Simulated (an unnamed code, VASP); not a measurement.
**VBrO in two plane-wave programs**

One calculation is typed for both programs; each brings its own data sets and cutoff. How far apart do they land? The cell is taken from a series of runs on this material, whose earlier steps may have relaxed or scaled it; both programs get it as it stands.

Calculated with the unnamed code; plane waves, with VASP 6.6.1 beside it; electric field gradients at PBE, DFT+U and electric field gradients at PBE.

## (1) Starting point

Symmetry: Pmmn, No. 59, orthorhombic system. The conventional cell has a = 3.380 Å, b = 3.775 Å, c = 8.425 Å, α = 90.00°, β = 90.00°, γ = 90.00°. Br has 2 V at 2.53 Å nearest. Nearest to V lie 4 O at 1.97 to 2.07 Å and 2 Br at 2.53 Å. Nearest to O lie 4 V at 1.97 to 2.07 Å. Farther neighbours and most contacts between anions are not listed.

## (2) the unnamed code: electric field gradients, PBE, DFT+U

The unnamed code runs on its default PAW (the set named soft_2) files.

Field gradients test the density near the nuclei, where the PAW reconstruction matters most.

Input file input.yaml:

```yaml
crystal:
  lattice:
    - [3.38, 0.0, 0.0]
    - [0.0, 3.775, 0.0]
    - [0.0, 0.0, 8.425]
  atoms:
    - { symbol: Br, position: [0.5, 0.0, 0.672] }
    - { symbol: Br, position: [0.0, 0.5, 0.328] }
    - { symbol: V, position: [0.0, 0.0, 0.896], spin: 2.0 }
    - { symbol: V, position: [0.5, 0.5, 0.104], spin: 2.0 }
    - { symbol: O, position: [0.5, 0.0, 0.037] }
    - { symbol: O, position: [0.0, 0.5, 0.963] }
magnetization:
  spin_polarized: true
kpoints:
  mp_grid: { grid: [5, 5, 2] }
scf:
  lower_state_search: "off"
  occupations: { method: fermi_dirac, width: 0.01 }
hamiltonian:
  xc: pbe
  hubbard: [{ species: V, l: d, u_eff: 3 }]
output:
  efg:
    contact_densities: true
    quadrupole_moments_barn: { Br: 0.2579, V: -0.052, O: -0.02558 }
  forces: true
  eigenstates:
    nscf_kmesh: { grid: [5, 5, 2] }
    top_band: c56
    magnetocrystalline_anisotropy:
      directions:
        - [1, 0, 0]
        - [0, 1, 0]
        - [0, 0, 1]
        - [1, 1, 0]
        - [1, 0, 1]
        - [0, 1, 1]
        - [1, 1, 1]
  write_density: true
  write_potential: true
  elf: true
  volumetric_format: npy
```

The run is started by

```sh
> dft run input.yaml --threads 2 --pin off --max-ram 5120MiB --backend cpu --events-out ev --progress --plain --runs-dir out
```

Numbers of over 12 decimals in the logs are rounded to 6 here.

Log:

```text
Br: projections on atomic orbitals take those of the free atom [Ar 3d10] 4s2 4p5, of charge +0.00 (hamiltonian.pseudopotentials.projection_atoms); the dataset's partial waves leave at most 2.8e-6 of an orbital's norm unspanned inside its sphere
V: projections on atomic orbitals take those of the free atom [Ne] 3s2 3p6 3d3 4s2, of charge +0.00 (hamiltonian.pseudopotentials.projection_atoms); the dataset's partial waves leave at most 5.8e-7 of an orbital's norm unspanned inside its sphere
O: projections on atomic orbitals take those of the free atom [He] 2s2 2p4, of charge +0.00 (hamiltonian.pseudopotentials.projection_atoms); the dataset's partial waves leave at most 1.9e-8 of an orbital's norm unspanned inside its sphere
Engine: dft, aarch64-unknown-linux-gnu
Pseudopotentials: kind: paw
Pseudopotential: Br, paw, valence charge 7, recommended cutoff 420 eV (normal), Br.paw
Pseudopotential: V, paw, valence charge 13, recommended cutoff 420 eV (normal), V.paw
Pseudopotential: O, paw, valence charge 6, recommended cutoff 420 eV (normal), O.paw
Functional definition: PBE
  parameter kappa = 0.804
  parameter beta = 0.066725
  exchange = pbe_x(kappa = kappa, mu = beta*pi^2/3)
  correlation = pbe_c(beta = beta)
Crystal: 6 atoms, lattice volume = 107.499 Å³
Basis set: ecut = 420 eV, 2099 PW (Γ), exchange–correlation on 48×54×120 points (8 copies of the dense FFT grid, shifted against one another)
Bands: 34, of which v1, the nominal top of the filled ones, is band 26 counted from 1 (25 counted from 0)
Symmetry: 8 space group operations
Space group: Pmmn (ITA 59), of the structure as read, at distance tolerance 4.8e-5 Å
Magnetic group: BNS 59.405 (UNI 503), of the structure as read, at distance tolerance 4.8e-5 Å
k-points: 18 of 50
Non-local potential: Br, projectors of the file, l = 0: 2, l = 1: 2, l = 2: 2
Non-local potential: V, projectors of the file, l = 0: 3, l = 1: 2, l = 2: 3, l = 3: 1
Non-local potential: O, projectors of the file, l = 0: 2, l = 1: 2, l = 2: 1
PAW form: soft (Blöchl's): semilocal exchange-correlation on the pseudo side does not see the compensation charge
PAW one-centre angular grid: Br, 110 points (default); XC on 64 Gauss nodes
PAW one-centre angular grid: V, 590 points (default); XC on 64 Gauss nodes
PAW one-centre angular grid: O, 110 points (default); XC on 64 Gauss nodes
Initial density: superposition of atomic densities (chi_scale 0.1, normalization cell, long waves kept (reshape's long-wave potential 0.07 eV rms))
Starting moments: Σ|m| = 4 μB on 2 of 6 sites
Initial wavefunctions: pseudopotential atomic-orbital guess
Functional: x = pbe(κ = 0.804, μ = 0.219515), c = pbe(β = 0.066725)
SCF iter   1: F=—  HF=-12526.239874 eV  |F-HF|=—  |Δ(HF+E_count)|=         —  Δρ=6.79e-2 (↑6.79e-2 ↓2.83e-2)  dr2=1.82e1  dr2_m=7.05e-1  M=4.000 μB ∫|m|=5.938 μB  β_m=1.00  ethr=3.10e-3  ⟨swp⟩=6.8  Hψ=5130  notcnv=0
preconditioner: auto → Kerker (q_TF=auto, 2.417 Å⁻¹)  [metal: Δε(μ)=0.014 eV  Ē_g=8.237 eV  σ=0.010 eV  W_gap=0.33  n_scr=26 (ndim 8)  ℏωp=21.5 eV  f_vac=0.034  D(μ)=7.77/eV (n_scr^D=78)]
spin=Collinear: Kerker preconditioning applied to the charge; magnetization (m = ρ↑ − ρ↓) channel mixes plain (no charge-response kernel on spin).
SCF iter   2: F=—  HF=-12525.600974 eV  |F-HF|=—  |Δ(HF+E_count)|=   6.39e-1  Δρ=1.88e-2 (↑1.88e-2 ↓1.67e-2)  dr2=2.65e0  dr2_m=7.65e-2  M=4.000 μB ∫|m|=5.431 μB  β_m=0.30  ethr=3.10e-3  ⟨swp⟩=3.0  Hψ=2716  notcnv=0  defer=61
SCF iter   3: F=—  HF=-12525.851944 eV  |F-HF|=—  |Δ(HF+E_count)|=   2.51e-1  Δρ=1.81e-2 (↑1.81e-2 ↓1.16e-2)  dr2=1.15e0  dr2_m=9.68e-2  M=4.000 μB ∫|m|=5.196 μB  β_m=0.30  ethr=3.10e-3  ⟨swp⟩=2.0  Hψ=1413  notcnv=0  defer=61
SCF iter   4: F=—  HF=-12526.012376 eV  |F-HF|=—  |Δ(HF+E_count)|=   1.60e-1  Δρ=1.38e-2 (↑1.38e-2 ↓8.30e-3)  dr2=1.56e-1  dr2_m=9.39e-2  M=4.000 μB ∫|m|=4.952 μB  β_m=0.30  ethr=2.21e-3  ⟨swp⟩=3.0  Hψ=2317  notcnv=0  defer=64
SCF iter   5: F=—  HF=-12526.231909 eV  |F-HF|=—  |Δ(HF+E_count)|=   2.20e-1  Δρ=1.32e-2 (↑1.32e-2 ↓6.33e-3)  dr2=9.30e-2  dr2_m=8.54e-2  M=4.000 μB ∫|m|=4.838 μB  β_m=0.30  ethr=3.00e-4  ⟨swp⟩=2.0  Hψ=1888  notcnv=0  defer=64
SCF iter   6: F=—  HF=-12526.449362 eV  |F-HF|=—  |Δ(HF+E_count)|=   2.17e-1  Δρ=1.55e-2 (↑1.55e-2 ↓6.60e-3)  dr2=7.30e-2  dr2_m=1.05e-1  M=4.000 μB ∫|m|=4.703 μB  β_m=0.30  ethr=1.79e-4  ⟨swp⟩=2.7  Hψ=2000  notcnv=0  defer=64
SCF iter   7: F=—  HF=-12526.691517 eV  |F-HF|=—  |Δ(HF+E_count)|=   2.42e-1  Δρ=8.56e-3 (↑8.56e-3 ↓7.61e-3)  dr2=1.29e-2  dr2_m=6.17e-2  M=4.000 μB ∫|m|=4.619 μB  β_m=0.30  ethr=1.40e-4  ⟨swp⟩=2.8  Hψ=2427  notcnv=0  defer=68
SCF iter   8: F=—  HF=-12526.851387 eV  |F-HF|=—  |Δ(HF+E_count)|=   1.60e-1  Δρ=7.87e-3 (↑5.20e-3 ↓7.87e-3)  dr2=1.08e-2  dr2_m=3.88e-2  M=4.000 μB ∫|m|=4.533 μB  β_m=0.30  ethr=2.49e-5  ⟨swp⟩=2.6  Hψ=2507  notcnv=0  defer=69
SCF iter   9: F=—  HF=-12526.941546 eV  |F-HF|=—  |Δ(HF+E_count)|=   9.02e-2  Δρ=5.75e-3 (↑4.96e-3 ↓5.75e-3)  dr2=1.45e-3  dr2_m=2.77e-2  M=4.000 μB ∫|m|=4.453 μB  β_m=0.30  ethr=2.08e-5  ⟨swp⟩=2.6  Hψ=2356  notcnv=0  defer=78
Mixer restart at iter 9: flushing history
spin-set hold released at iteration 9 (site moments contracting): the magnetisation degrees of freedom join the quasi-Newton model from the next iteration; the mixer history was flushed
SCF iter  10: F=—  HF=-12526.998052 eV  |F-HF|=—  |Δ(HF+E_count)|=   5.65e-2  Δρ=4.61e-3 (↑4.61e-3 ↓4.32e-3)  dr2=2.31e-3  dr2_m=1.92e-2  M=4.000 μB ∫|m|=4.394 μB  β_m=0.63  ethr=2.78e-6  ⟨swp⟩=2.2  Hψ=2395  notcnv=0  defer=81
SCF iter  11: F=—  HF=-12527.080600 eV  |F-HF|=—  |Δ(HF+E_count)|=   8.25e-2  Δρ=2.15e-3 (↑1.10e-3 ↓2.15e-3)  dr2=6.28e-3  dr2_m=8.73e-4  M=4.000 μB ∫|m|=4.218 μB  β_m=0.61  ethr=2.78e-6  ⟨swp⟩=3.6  Hψ=2948  notcnv=0  defer=81
SCF iter  12: F=—  HF=-12527.080379 eV  |F-HF|=—  |Δ(HF+E_count)|=   2.21e-4  Δρ=1.06e-3 (↑1.06e-3 ↓5.01e-4)  dr2=7.74e-4  dr2_m=5.25e-4  M=4.000 μB ∫|m|=4.199 μB  β_m=0.80  ethr=2.78e-6  ⟨swp⟩=2.5  Hψ=2381  notcnv=0  defer=83
SCF iter  13: F=—  HF=-12527.080974 eV  |F-HF|=—  |Δ(HF+E_count)|=   5.96e-4  Δρ=3.30e-4 (↑3.30e-4 ↓2.53e-4)  dr2=1.26e-4  dr2_m=6.67e-5  M=4.000 μB ∫|m|=4.186 μB  β_m=0.90  ethr=1.49e-6  ⟨swp⟩=2.1  Hψ=1981  notcnv=0  defer=83
SCF iter  14: F=—  HF=-12527.081088 eV  |F-HF|=—  |Δ(HF+E_count)|=   1.13e-4  Δρ=7.37e-5 (↑7.37e-5 ↓2.83e-5)  dr2=2.68e-5  dr2_m=1.04e-6  M=4.000 μB ∫|m|=4.178 μB  β_m=0.95  ethr=2.43e-7  ⟨swp⟩=2.1  Hψ=1990  notcnv=0  defer=83
SCF iter  15: F=—  HF=-12527.081088 eV  |F-HF|=—  |Δ(HF+E_count)|=   3.50e-7  Δρ=1.50e-5 (↑1.41e-5 ↓1.50e-5)  dr2=5.66e-6  dr2_m=5.92e-8  M=4.000 μB ∫|m|=4.177 μB  β_m=0.98  ethr=5.16e-8  ⟨swp⟩=2.2  Hψ=1670  notcnv=0  defer=83
SCF iter  16: F=—  HF=-12527.081088 eV  |F-HF|=—  |Δ(HF+E_count)|=   2.45e-7  Δρ=1.24e-5 (↑1.24e-5 ↓9.75e-6)  dr2=9.15e-7  dr2_m=1.19e-8  M=4.000 μB ∫|m|=4.178 μB  β_m=0.99  ethr=1.09e-8  ⟨swp⟩=2.1  Hψ=1568  notcnv=0  defer=83
SCF iter  17: F=—  HF=-12527.081088 eV  |F-HF|=—  |Δ(HF+E_count)|=   9.88e-8  Δρ=6.02e-6 (↑6.02e-6 ↓4.79e-6)  dr2=3.01e-7  dr2_m=7.42e-9  M=4.000 μB ∫|m|=4.178 μB  β_m=0.96  ethr=1.76e-9  ⟨swp⟩=2.5  Hψ=2003  notcnv=0  defer=83
SCF iter  18: F=-12527.081088 eV  HF=-12527.081088 eV  |F-HF|=1.36e-8  |Δ(HF+E_count)|=   2.76e-8  Δρ=3.11e-6 (↑3.11e-6 ↓1.74e-6)  dr2=3.94e-8  dr2_m=9.68e-10  M=4.000 μB ∫|m|=4.178 μB  ethr=1.92e-10  ⟨swp⟩=14.8  Hψ=8249  notcnv=0
SCF 1 converged in 18 iterations: F = -12527.081088 eV  dr2 = 3.94e-8
  greatest PAW one-centre occupation: 1.000 electrons in one spin orbital (limit 2), on the V atom at site 3 (counted from 0), in its partial waves of l = 0
NSCF: frozen V_eff on 18 k-points
Magnetocrystalline anisotropy: 0 of 18 k-points coupled
Magnetocrystalline anisotropy: 18 of 18 k-points coupled
SCF converged after 18 iterations
Magnetization: 4.0000 μB (28.0000 up, 24.0000 down)
Absolute magnetization: 4.1776 μB (∫|ρ↑−ρ↓|, with the PAW one-centre terms)
Spin contamination: 0.0271 ħ² per cell (⟨S²⟩ above its minimum at these occupations)
Per-site moments (μB) at R_I (Å): [(-0.018603, 1.044987), (-0.018603, 1.044987), (1.537482, 0.812666), (1.537482, 0.812666), (-0.00593167, 0.812666), (-0.00593167, 0.812666)]
Free energy (F): -12527.081088 eV
Harris-Foulkes:  -12527.081088 eV  (|F-HF|=1.36e-8)
Internal energy: -12527.081088 eV  (E = F + TS)
E sigma→0 (E₀):  -12527.081088 eV
Fermi energy:    7.311357 eV
--- Per-component energies (eV) ---
  E_band       = -585.496791
  E_kinetic    = 1287.555022
  E_local      = -7069.701038  (includes V_loc(G=0)·N_el)
  E_nonlocal   = 148.796071
  E_hartree    = 3132.620708
  E_xc         = -936.097815
  E_vxc        = -724.193753  (∫ρ·V_xc dr)
  E_hubbard    = 3.260410  (on-site DFT+U / exact-exchange correction)
  E_vhub       = -3.458281  (the Hubbard potential's part of the band-sum identity)
  E_paw        = -7036.127833  (= ΣΔE_a)
  E_vpaw       = -489.751392  (= ΣTr[D̂ρ^β])
  E_aug_tail   = 0.005537  (compensation charges beyond the density's cutoff)
  E_ewald      = -2057.392150
  E_smearing   = -0.000000  (= −TS)
  E_closure    = -0.000000  (closes the sum)
  Σ components = -12527.081088   (vs F -12527.081088, Δ=0.00e0)
--- Forces (eV/Å), atoms counted from 1 ---
  atom   1  Br    -0.00000000     0.00000000    -0.05163175
  atom   2  Br     0.00000000     0.00000000     0.05163175
  atom   3  V      0.00000000     0.00000000    -0.81858898
  atom   4  V      0.00000000     0.00000000     0.81858898
  atom   5  O     -0.00000000     0.00000000     0.31953472
  atom   6  O      0.00000000     0.00000000    -0.31953472
  max |Σ_I F_I| component: 6.06e-28 eV/Å
--- PAW observables at the nuclei: V_zz in 10²¹ V/m², potentials from the cell's mean, atoms counted from 1 ---
  atom   1  Br V_zz =   -14.304419   η = 0.4054   by run symmetry: allowed   C_q = -89.2023 MHz
            electrostatic potential = -4908.734144 V   contact ρ = 293242.507770 e/Å³   contact ρ_s (e/Å³): all electrons +0.292403, valence +0.325348
  atom   2  Br V_zz =   -14.304419   η = 0.4054   by run symmetry: allowed   C_q = -89.2023 MHz
            electrostatic potential = -4908.734144 V   contact ρ = 293242.507770 e/Å³   contact ρ_s (e/Å³): all electrons +0.292403, valence +0.325348
  atom   3  V  V_zz =    -6.483716   η = 0.5927   by run symmetry: allowed   C_q = +8.1523 MHz
            electrostatic potential = -2688.116960 V   contact ρ = 66000.670020 e/Å³   contact ρ_s (e/Å³): all electrons -1.031806, valence +2.132203
  atom   4  V  V_zz =    -6.483716   η = 0.5927   by run symmetry: allowed   C_q = +8.1523 MHz
            electrostatic potential = -2688.116960 V   contact ρ = 66000.670020 e/Å³   contact ρ_s (e/Å³): all electrons -1.031806, valence +2.132203
  atom   5  O  V_zz =    +1.720635   η = 0.5212   by run symmetry: allowed   C_q = -1.0643 MHz
            electrostatic potential = -622.092170 V   contact ρ = 2156.216005 e/Å³   contact ρ_s (e/Å³): all electrons -0.203632, valence -0.209983
  atom   6  O  V_zz =    +1.720635   η = 0.5212   by run symmetry: allowed   C_q = -1.0643 MHz
            electrostatic potential = -622.092170 V   contact ρ = 2156.216005 e/Å³   contact ρ_s (e/Å³): all electrons -0.203632, valence -0.209983
--- Band table (eV; the first three rows and the last of 36) ---
  k-point 0 ↑: bands = [... 22 lower, 5.0862, 5.2380, 5.3051, 5.3983, 5.7461, 6.2886, 8.9985, 9.2641, ... 4 higher]
  k-point 1 ↑: bands = [... 22 lower, 5.0828, 5.3051, 5.4084, 5.4090, 5.5719, 6.1849, 8.9168, 9.3478, ... 4 higher]
  k-point 2 ↑: bands = [... 22 lower, 4.9631, 4.9977, 5.1571, 5.6810, 5.9373, 6.2361, 8.4632, 8.6577, ... 4 higher]
  k-point 17 ↓: bands = [... 22 lower, 4.6290, 4.6436, 9.1535, 9.1714, 10.2053, 10.4105, 10.6775, 10.7507, ... 4 higher]
Occupation matrices written to <dir>
```

Run time: 71 s. Hardware: 2 threads of Arm Neoverse V1, shared host; peak memory 0.57 GiB.

(Continued in part 2 of 3.)

[Lines on the potential files, build, host, timing and source positions are cut from VASP's logs without a mark.]

[Logs are printed without paths, hosts, clocks, repeated set-up lines and the standing remarks that a program may print on its own settings, such as how far it seeks lower states.]

[Hosts, paths, dates, database ids (printed as entryN), source tags and the programs' standing remarks are cut or masked in the printed files.]
